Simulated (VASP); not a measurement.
# MnZn3 (Pm-3m) in VASP: a series of runs, part 2 of 2

VASP 6.6.1. Earlier steps stand in the parts before.

### 4 Single point, PBEsol (13.80 Å³/atom)

This run uses another cell than the first one, of 13.80 Å³/atom.

The input, INCAR:

```
  PREC = Accurate
  ENCUT = 520
  EDIFF = 1E-7
  ISMEAR = -1
  SIGMA = 0.03
  LREAL = F
  LASPH = T
  NELM = 60
  ALGO = Normal
  ISIF = 2
  LWAVE = F
  LCHARG = T
  GGA = PS
  LELF = T
  LVHAR = T
  NBANDS = 32
```

The input, KPOINTS:

```
Automatic mesh
0
Gamma
  7 7 7
```

The input, POSCAR:

```
MnZn3
1.0
    3.8078314428      0.0000000000      0.0000000000
    0.0000000000      3.8078314428      0.0000000000
    0.0000000000      0.0000000000      3.8078314428
Mn Zn
1 3
Direct
    0.0000000000      0.0000000000      0.0000000000
    0.0000000000      0.5000000000      0.5000000000
    0.5000000000      0.0000000000      0.5000000000
    0.5000000000      0.5000000000      0.0000000000
```

Potentials or basis: VASP PAW PBE potentials, release 64 (Mn_pv, Zn).

Started as:

```
cat potpaw_PBE.64/Mn_pv/POTCAR potpaw_PBE.64/Zn/POTCAR > POTCAR
mpirun -np 1 vasp_std > vasp.out
```

OUTCAR:

```text
PREC = Accurate
   ENCUT = 520
   EDIFF = 1E-7
   ISMEAR = -1
   LREAL = F
   LASPH = T
   NELM = 60
   ISIF = 2
   GGA = PS

 ion  position               nearest neighbor table
   1  0.000  0.000  0.000-   2 2.69   3 2.69   4 2.69   2 2.69   3 2.69   2 2.69   4 2.69   2 2.69
                             3 2.69   4 2.69   3 2.69   4 2.69
   2  0.000  0.500  0.500-   1 2.69   3 2.69   4 2.69   1 2.69   4 2.69   1 2.69   3 2.69   1 2.69
                             3 2.69   4 2.69   4 2.69   3 2.69
   3  0.500  0.000  0.500-   1 2.69   2 2.69   4 2.69   1 2.69   4 2.69   2 2.69   4 2.69   4 2.69
                             1 2.69   2 2.69   1 2.69   2 2.69
   4  0.500  0.500  0.000-   1 2.69   2 2.69   3 2.69   2 2.69   3 2.69   1 2.69   3 2.69   3 2.69
                             1 2.69   2 2.69   2 2.69   1 2.69

  LATTYP: Found a simple cubic cell.
 ALAT       =     3.8078314428

  Lattice vectors:

 A1 = (   3.8078314428,   0.0000000000,   0.0000000000)
 A2 = (   0.0000000000,   3.8078314428,   0.0000000000)
 A3 = (   0.0000000000,   0.0000000000,   3.8078314428)

Analysis of symmetry for initial positions (statically):
=====================================================================
 Subroutine PRICEL returns:
 Original cell was already a primitive cell.

 Routine SETGRP: Setting up the symmetry group for a
 simple cubic supercell.

 Subroutine GETGRP returns: Found 48 space group operations
 (whereof 48 operations were pure point group operations)
 out of a pool of 48 trial point group operations.

The static configuration has the point symmetry O_h .

Analysis of symmetry for dynamics (positions and initial velocities):
=====================================================================
 Subroutine PRICEL returns:
 Original cell was already a primitive cell.

 Routine SETGRP: Setting up the symmetry group for a
 simple cubic supercell.

 Subroutine GETGRP returns: Found 48 space group operations
 (whereof 48 operations were pure point group operations)
 out of a pool of 48 trial point group operations.

The dynamic configuration has the point symmetry O_h .

 Subroutine INISYM returns: Found 48 space group operations
 (whereof 48 operations are pure point group operations),
 and found     1 'primitive' translations

----------------------------------------------------------------------------------------

                                     Primitive cell

  volume of cell :      55.2120

  direct lattice vectors                    reciprocal lattice vectors
     3.807831443  0.000000000  0.000000000     0.262616666  0.000000000  0.000000000
     0.000000000  3.807831443  0.000000000     0.000000000  0.262616666  0.000000000
     0.000000000  0.000000000  3.807831443     0.000000000  0.000000000  0.262616666

  length of vectors
     3.807831443  3.807831443  3.807831443     0.262616666  0.262616666  0.262616666

  position of ions in fractional coordinates (direct lattice)
     0.000000000  0.000000000  0.000000000
     0.000000000  0.500000000  0.500000000
     0.500000000  0.000000000  0.500000000
     0.500000000  0.500000000  0.000000000

  ion indices of the primitive-cell ions
   primitive index   ion index
                 1           1
                 2           2
[... 23 lines left out ...]

 Subroutine IBZKPT returns following result:
 ===========================================

 Found     20 irreducible k-points:

 Following reciprocal coordinates:
            Coordinates               Weight
  0.000000  0.000000  0.000000      1.000000
  0.142857  0.000000  0.000000      6.000000
  0.285714  0.000000  0.000000      6.000000
  0.428571  0.000000  0.000000      6.000000
  0.142857  0.142857  0.000000     12.000000
  0.285714  0.142857  0.000000     24.000000
[... 12 lines left out ...]
  0.428571  0.428571  0.285714     24.000000
  0.428571  0.428571  0.428571      8.000000
   k-points           NKPTS =     20   k-points in BZ     NKDIM =     20   number of bands    NBANDS=     32
   number of dos      NEDOS =    301   number of ions     NIONS =      4
   total plane-waves  NPLWV =  21952
   dimension x,y,z NGX =    28 NGY =   28 NGZ =   28
   dimension x,y,z NGXF=    56 NGYF=   56 NGZF=   56
   ions per type =               1   3
   NGX,Y,Z   is equivalent  to a cutoff of  12.22, 12.22, 12.22 a.u.
   NGXF,Y,Z  is equivalent  to a cutoff of  24.45, 24.45, 24.45 a.u.
 SYSTEM =  unknown system
   PREC   = accura    normal or accurate (medium, high low for compatibility)
   ISTART =      0    job   : 0-new  1-cont  2-samecut
   ICHARG =      2    charge: 1-file 2-atom 10-const
   ISPIN  =      1    spin polarized calculation?
   LNONCOLLINEAR =      F non collinear calculations
   LSORBIT =      F    spin-orbit coupling
   LASPH  =      T    aspherical Exc in radial PAW
   ENCUT  =  520.0 eV  38.22 Ry    6.18 a.u.   7.08  7.08  7.08*2*pi/ulx,y,z
   NELM   =     60;   NELMIN=  2; NELMDL= -5     # of ELM steps
   EDIFF  = 0.1E-06   stopping-criterion for ELM
   LREAL  =      F    real-space projection
   EDIFFG = 0.1E-05   stopping-criterion for IOM
   NSW    =      0    number of steps for IOM
   IBRION =     -1    ionic relax: 0-MD 1-quasi-New 2-CG
   NFREE  =      0    steps in history (QN), initial steepest desc. (CG)
   ISIF   =      2    stress and relaxation
   ISYM   =      2    0-nonsym 1-usesym 2-fastsym
   POTIM  = 0.5000    time-step for ionic-motion
   TEBEG  =    0.0;   TEEND  =   0.0 temperature during run
   PSTRESS=    0.0 pullay stress
   NELECT =      49.0000    total number of electrons
   NUPDOWN=      -1.0000    fix difference up-down
   EMIN   =  10.00;   EMAX   =-10.00  energy-range for DOS
   EFERMI =   0.00;   METHOD = LEGACY
   ISMEAR =    -1;   SIGMA  =   0.03  broadening in eV -4-tet -1-fermi 0-gaus
   EFERMI_NEDOS =   21; number of points for ismear=-14 and -15
   IALGO  =     38    algorithm
   IMIX   =      4    mixing-type and parameters
     AMIX     =   0.40;   BMIX     =  1.00
     AMIX_MAG =   1.60;   BMIX_MAG =  1.00
  volume/ion in A,a.u.               =      13.80        93.15
  Fermi-wavevector in a.u.,A,eV,Ry     =   1.573243  2.972998 33.675692  2.475094
  Thomas-Fermi vector in A             =   2.674557
   LORBIT       =      0    0 simple, 1 ext, 2 COOP (PROOUT), +10 PAW based schemes
   GGA     = PS    functional components
   LHFCALC =     F    Hartree Fock is set to
   AEXX    =    0.0000 exact exchange contribution
   IVDW    =     0    specifies the selected vdW correction
   LEPSILON=     F    determine dielectric tensor
   LRPA    =     F    only Hartree local field effects (RPA)
 non-spin polarized calculation
  energy-cutoff  :      520.00
  volume of cell :       55.21
 maximum number of plane-waves:      1503
   NGX = 15   NGY = 15   NGZ = 15

 number of electron      48.9999998 magnetization

 Free energy of the ion-electron system (eV)
  ---------------------------------------------------
  ext. energy  EPLUGINS =         0.00000000
  ---------------------------------------------------
  free energy    TOTEN  =       -13.91645222 eV

  energy without entropy =      -13.89455976  energy(sigma->0) =      -13.90550599

 E-fermi :   4.2614     XC(G=0): -12.3354

 val. band max:        4.2546699545   @ k =   0.4286   0.4286   0.1429
 cond. band min:       4.2891344850   @ k =   0.4286   0.2857   0.1429
 fundamental gap:      0.0344645305
 Fermi energy:         4.2614054628

 k-point     1 :       0.0000    0.0000    0.0000
  band No.  band energies     occupation
      1     -43.1832      2.00000
      2     -43.1832      2.00000
      3     -43.1832      2.00000
      4      -5.8420      2.00000
      5      -3.9327      2.00000
      6      -3.6658      2.00000
[... 689 lines left out ...]
     31       7.7327      0.00000
     32      19.5631      0.00000

------------------------ aborting loop because EDIFF is reached ----------------------------------------

  FORCE on cell =-STRESS in cart. coord.  units (eV):
  Direction    XX          YY          ZZ          XY          YZ          ZX
  --------------------------------------------------------------------------------------
  -------------------------------------------------------------------------------------
  Total       -3.9156772     -3.9156772     -3.9156772      0.0000000      0.0000000      0.0000000
  in kB     -113.6277279   -113.6277279   -113.6277279      0.0000000      0.0000000      0.0000000
  external PRESSURE =    -113.6277279 kB  Pullay stress =       0.0000000 kB

 VOLUME and BASIS-vectors are now :
 -----------------------------------------------------------------------------
  energy-cutoff  :      520.00
  volume of cell :       55.21
      direct lattice vectors                 reciprocal lattice vectors
     3.807831443  0.000000000  0.000000000     0.262616666  0.000000000  0.000000000
     0.000000000  3.807831443  0.000000000     0.000000000  0.262616666  0.000000000
     0.000000000  0.000000000  3.807831443     0.000000000  0.000000000  0.262616666

 POSITION                                       TOTAL-FORCE (eV/Angst)
 -----------------------------------------------------------------------------------
      0.00000      0.00000      0.00000         0.000000      0.000000      0.000000
      0.00000      1.90392      1.90392         0.000000      0.000000      0.000000
      1.90392      0.00000      1.90392         0.000000      0.000000      0.000000
      1.90392      1.90392      0.00000         0.000000      0.000000      0.000000
 -----------------------------------------------------------------------------------
    total drift:                                0.000000      0.000000      0.000000

  FREE ENERGIE OF THE ION-ELECTRON SYSTEM (eV)
  ---------------------------------------------------
  free  energy   TOTEN  =       -13.9164522229 eV

  energy  without entropy=      -13.8945597564  energy(sigma->0) =      -13.90550599
```

stdout:

```text
POSCAR found type information on POSCAR MnZn
 POSCAR found :  2 types and       4 ions
 scaLAPACK will be used
 -----------------------------------------------------------------------------
|                                                                             |
|                                                                             |
|     You enforced a specific xc type in the INCAR file but a different       |
|     I HOPE YOU KNOW WHAT YOU ARE DOING!                                     |
|                                                                             |
 -----------------------------------------------------------------------------

 LDA part: xc-table for (Slater+PW92), standard interpolation
 POSCAR, INCAR and KPOINTS ok, starting setup
 FFT: planning ... GRIDC
 FFT: planning ... GRID_SOFT
 FFT: planning ... GRID
 WAVECAR not read
 entering main loop
```

It took 28 s on 1 thread of Intel Xeon Platinum 8259CL at 2.50GHz (Skylake/Cascade Lake), shared host; peak memory 0.17 GiB.

Results:

```
Free energy            : -13.9165 eV
Pressure               : -11.4 GPa
Band gap on the k mesh : zero (an odd number of electrons rules out a gap without spin polarisation)
```

Caveat: the cell stands under tension; the PAW data sets were made with another functional, which shifts forces and pressure a little; the run has no spin polarisation. Spin polarisation is off, so any magnetic state and its effect on volume and gap are missing.

### 5 Single point, PBEsol

This run uses another cell than the first one, of 14.38 Å³/atom.

The input, INCAR:

```
PREC     = Accurate       # precision mode
ENCUT    = 520            # plane-wave cutoff, eV
EDIFF    = 1E-7           # SCF threshold, eV
ISMEAR   = -1             # smearing method
SIGMA    = 0.03           # smearing width, eV
LREAL    = F              # projectors in reciprocal space
LASPH    = T              # aspherical terms in the spheres
NELM     = 100            # most SCF steps
ALGO     = Normal         # electronic algorithm
ISIF     = 2              # what is computed and relaxed
LWAVE    = F              # write WAVECAR
LCHARG   = F              # write CHGCAR
GGA      = PS             # functional
NBANDS   = 32             # bands
```

KPOINTS is that of step 4.

The input, POSCAR:

```
MnZn3
1.0
    3.8600000000      0.0000000000      0.0000000000
    0.0000000000      3.8600000000      0.0000000000
    0.0000000000      0.0000000000      3.8600000000
Mn Zn
1 3
Direct
    0.0000000000      0.0000000000      0.0000000000
    0.0000000000      0.5000000000      0.5000000000
    0.5000000000      0.0000000000      0.5000000000
    0.5000000000      0.5000000000      0.0000000000
```

Started as:

```
cat potpaw_PBE.64/Mn_pv/POTCAR potpaw_PBE.64/Zn/POTCAR > POTCAR
mpirun -np 1 vasp_std > vasp.out
```

Run time: 35 s. Hardware: 1 thread of Intel Xeon Platinum 8259CL at 2.50GHz (Skylake/Cascade Lake), shared host; peak memory 0.18 GiB.

It converged, with:

| Quantity | Value |
| --- | --- |
| Free energy | -13.7291 eV |
| Pressure | -14.6 GPa |
| Band gap on the k mesh | zero (an odd number of electrons rules out a gap without spin polarisation) |

Levels at points of the mesh, in eV from the Fermi level:
```csv
k point,band 23,band 24,band 25,band 26,band 27,band 28
"(0.00, 0.00, 0.00)",-0.12,-0.12,-0.07,-0.07,-0.07,4.14
```

Caveat: the cell stands under tension; the PAW data sets were made with another functional, which shifts forces and pressure a little; the run has no spin polarisation. Spin polarisation is off, so any magnetic state and its effect on volume and gap are missing.

### 6 Single point, PBEsol (14.95 Å³/atom)

This run uses another cell than the first one, of 14.95 Å³/atom.

The input, INCAR:

```
PREC = Accurate
ENCUT = 520
EDIFF = 1E-7
ISMEAR = -1
SIGMA = 0.03
LREAL = F
LASPH = T
NELM = 60
ALGO = Normal
ISIF = 2
LWAVE = F
LCHARG = F
GGA = PS
NBANDS = 32
```

KPOINTS is that of step 5.

The input, POSCAR:

```
MnZn3
1.0
    3.9107952988      0.0000000000      0.0000000000
    0.0000000000      3.9107952988      0.0000000000
    0.0000000000      0.0000000000      3.9107952988
Mn Zn
1 3
Direct
    0.0000000000      0.0000000000      0.0000000000
    0.0000000000      0.5000000000      0.5000000000
    0.5000000000      0.0000000000      0.5000000000
    0.5000000000      0.5000000000      0.0000000000
```

Potentials or basis: VASP PAW PBE potentials, release 64 (Mn_pv, Zn).

Started as:

```
cat potpaw_PBE.64/Mn_pv/POTCAR potpaw_PBE.64/Zn/POTCAR > POTCAR
mpirun -np 1 vasp_std > vasp.out
```

It took 38 s on 1 thread of Intel Xeon Platinum 8259CL at 2.50GHz (Skylake/Cascade Lake), shared host; peak memory 0.18 GiB.

It converged, with:

| Quantity | Value |
| --- | --- |
| Free energy | -13.5012 eV |
| Pressure | -17.0 GPa |
| Band gap on the k mesh | zero (an odd number of electrons rules out a gap without spin polarisation) |

Levels at points of the mesh, in eV from the Fermi level:
| k point | band 22 | band 23 | band 24 | band 25 | band 26 | band 27 | band 28 | band 29 |
| --- | --- | --- | --- | --- | --- | --- | --- | --- |
| (0.00, 0.00, 0.00) | -0.07 | -0.07 | -0.07 | -0.07 | -0.07 | -0.07 | 3.89 | 3.89 |

Caveat: the cell stands under tension; the PAW data sets were made with another functional, which shifts forces and pressure a little; the run has no spin polarisation. Spin polarisation is off, so any magnetic state and its effect on volume and gap are missing.

### 7 Overview

```tsv
cell	gap on the mesh (eV)	pressure (GPa)
a = 3.671 Å, 4 atoms	none	1.9
a = 3.754 Å, 4 atoms	none	-7.1
a = 3.808 Å, 4 atoms	none	-11.4
a = 3.860 Å, 4 atoms	none	-14.6
a = 3.911 Å, 4 atoms	none	-17.0
```

Alike in all rows: task single point; level PBEsol; potentials or basis VASP PAW PBE potentials, release 64 (Mn_pv, Zn); no spin polarisation; k mesh 7 × 7 × 7; cutoff (eV) 520; smearing fermi-dirac 0.03 eV.

Caveats: the PAW data sets were made with another functional, which shifts forces and pressure a little; the run has no spin polarisation; the cell stands under tension (at least some runs).

Total energies depend on the potentials used, so only differences within one code and one set of settings carry meaning.

The gap in the log of VASP goes by the Fermi energy; the results here count the filled bands.